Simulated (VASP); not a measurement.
Runs of VASP 6.6.1 on ZrBeB. It takes space group P-6m2 (No. 187, hexagonal). Conventional cell: a = 3.413 Å, b = 3.413 Å, c = 3.496 Å, α = 90.00°, β = 90.00°, γ = 120.00°. Zr (site symmetry -6m2) has 6 Be at 2.63 Å and 6 B at 2.63 Å as nearest neighbours. Be (site symmetry -6m2) is surrounded by 3 B at 1.97 Å. B (site symmetry -6m2) has 3 Be at 1.97 Å as nearest neighbours. The cell comes from a database or a generator and needn't be the stable form of this composition.

```tsv
task	cell	cutoff (eV)	gap on the mesh (eV)	pressure (GPa)
single point	biaxial strain in the a-b plane, c and atoms relaxed: -4.0 %	520	none	12.4
relaxation of cell and atoms	relaxed	600	none	0.0
single point	biaxial strain in the a-b plane, c and atoms relaxed: -6.0 %	520	none	(a)
single point	P-6m2, 11.48 Å³/atom	520	none	0.3
```

Alike in all rows: level PBEsol; potentials or basis VASP PAW PBE potentials, release 64 (Zr_sv, Be, B); no spin polarisation; k mesh 15 × 15 × 12; smearing gaussian 0.1 eV.

Fill in the values left out.

(a) 20.3.

Caveats: the PAW data sets were made with another functional, which shifts forces and pressure a little (some runs); so large a pressure means that the cell lies far from this level's equilibrium, or that cutoff or potentials fall short (some runs); the potentials were made for another functional, which shifts forces and pressure (some runs).

A k mesh can miss the band edges, and the runs leave out spin-orbit coupling on Zr.

A gap of «none» marks a metal or a gap under the smearing width.

Wall times with 3 atoms in the input: PBEsol single point (3 runs), 29 to 43 s each; PBEsol cell relaxation, 4 min. They ran on one MPI rank of Intel Xeon 6975P-C (Granite Rapids). Launch command: `mpirun -np 1 vasp_std > vasp.out`. Each time covers all that its run computed. The hosts were shared, so the times are rough.
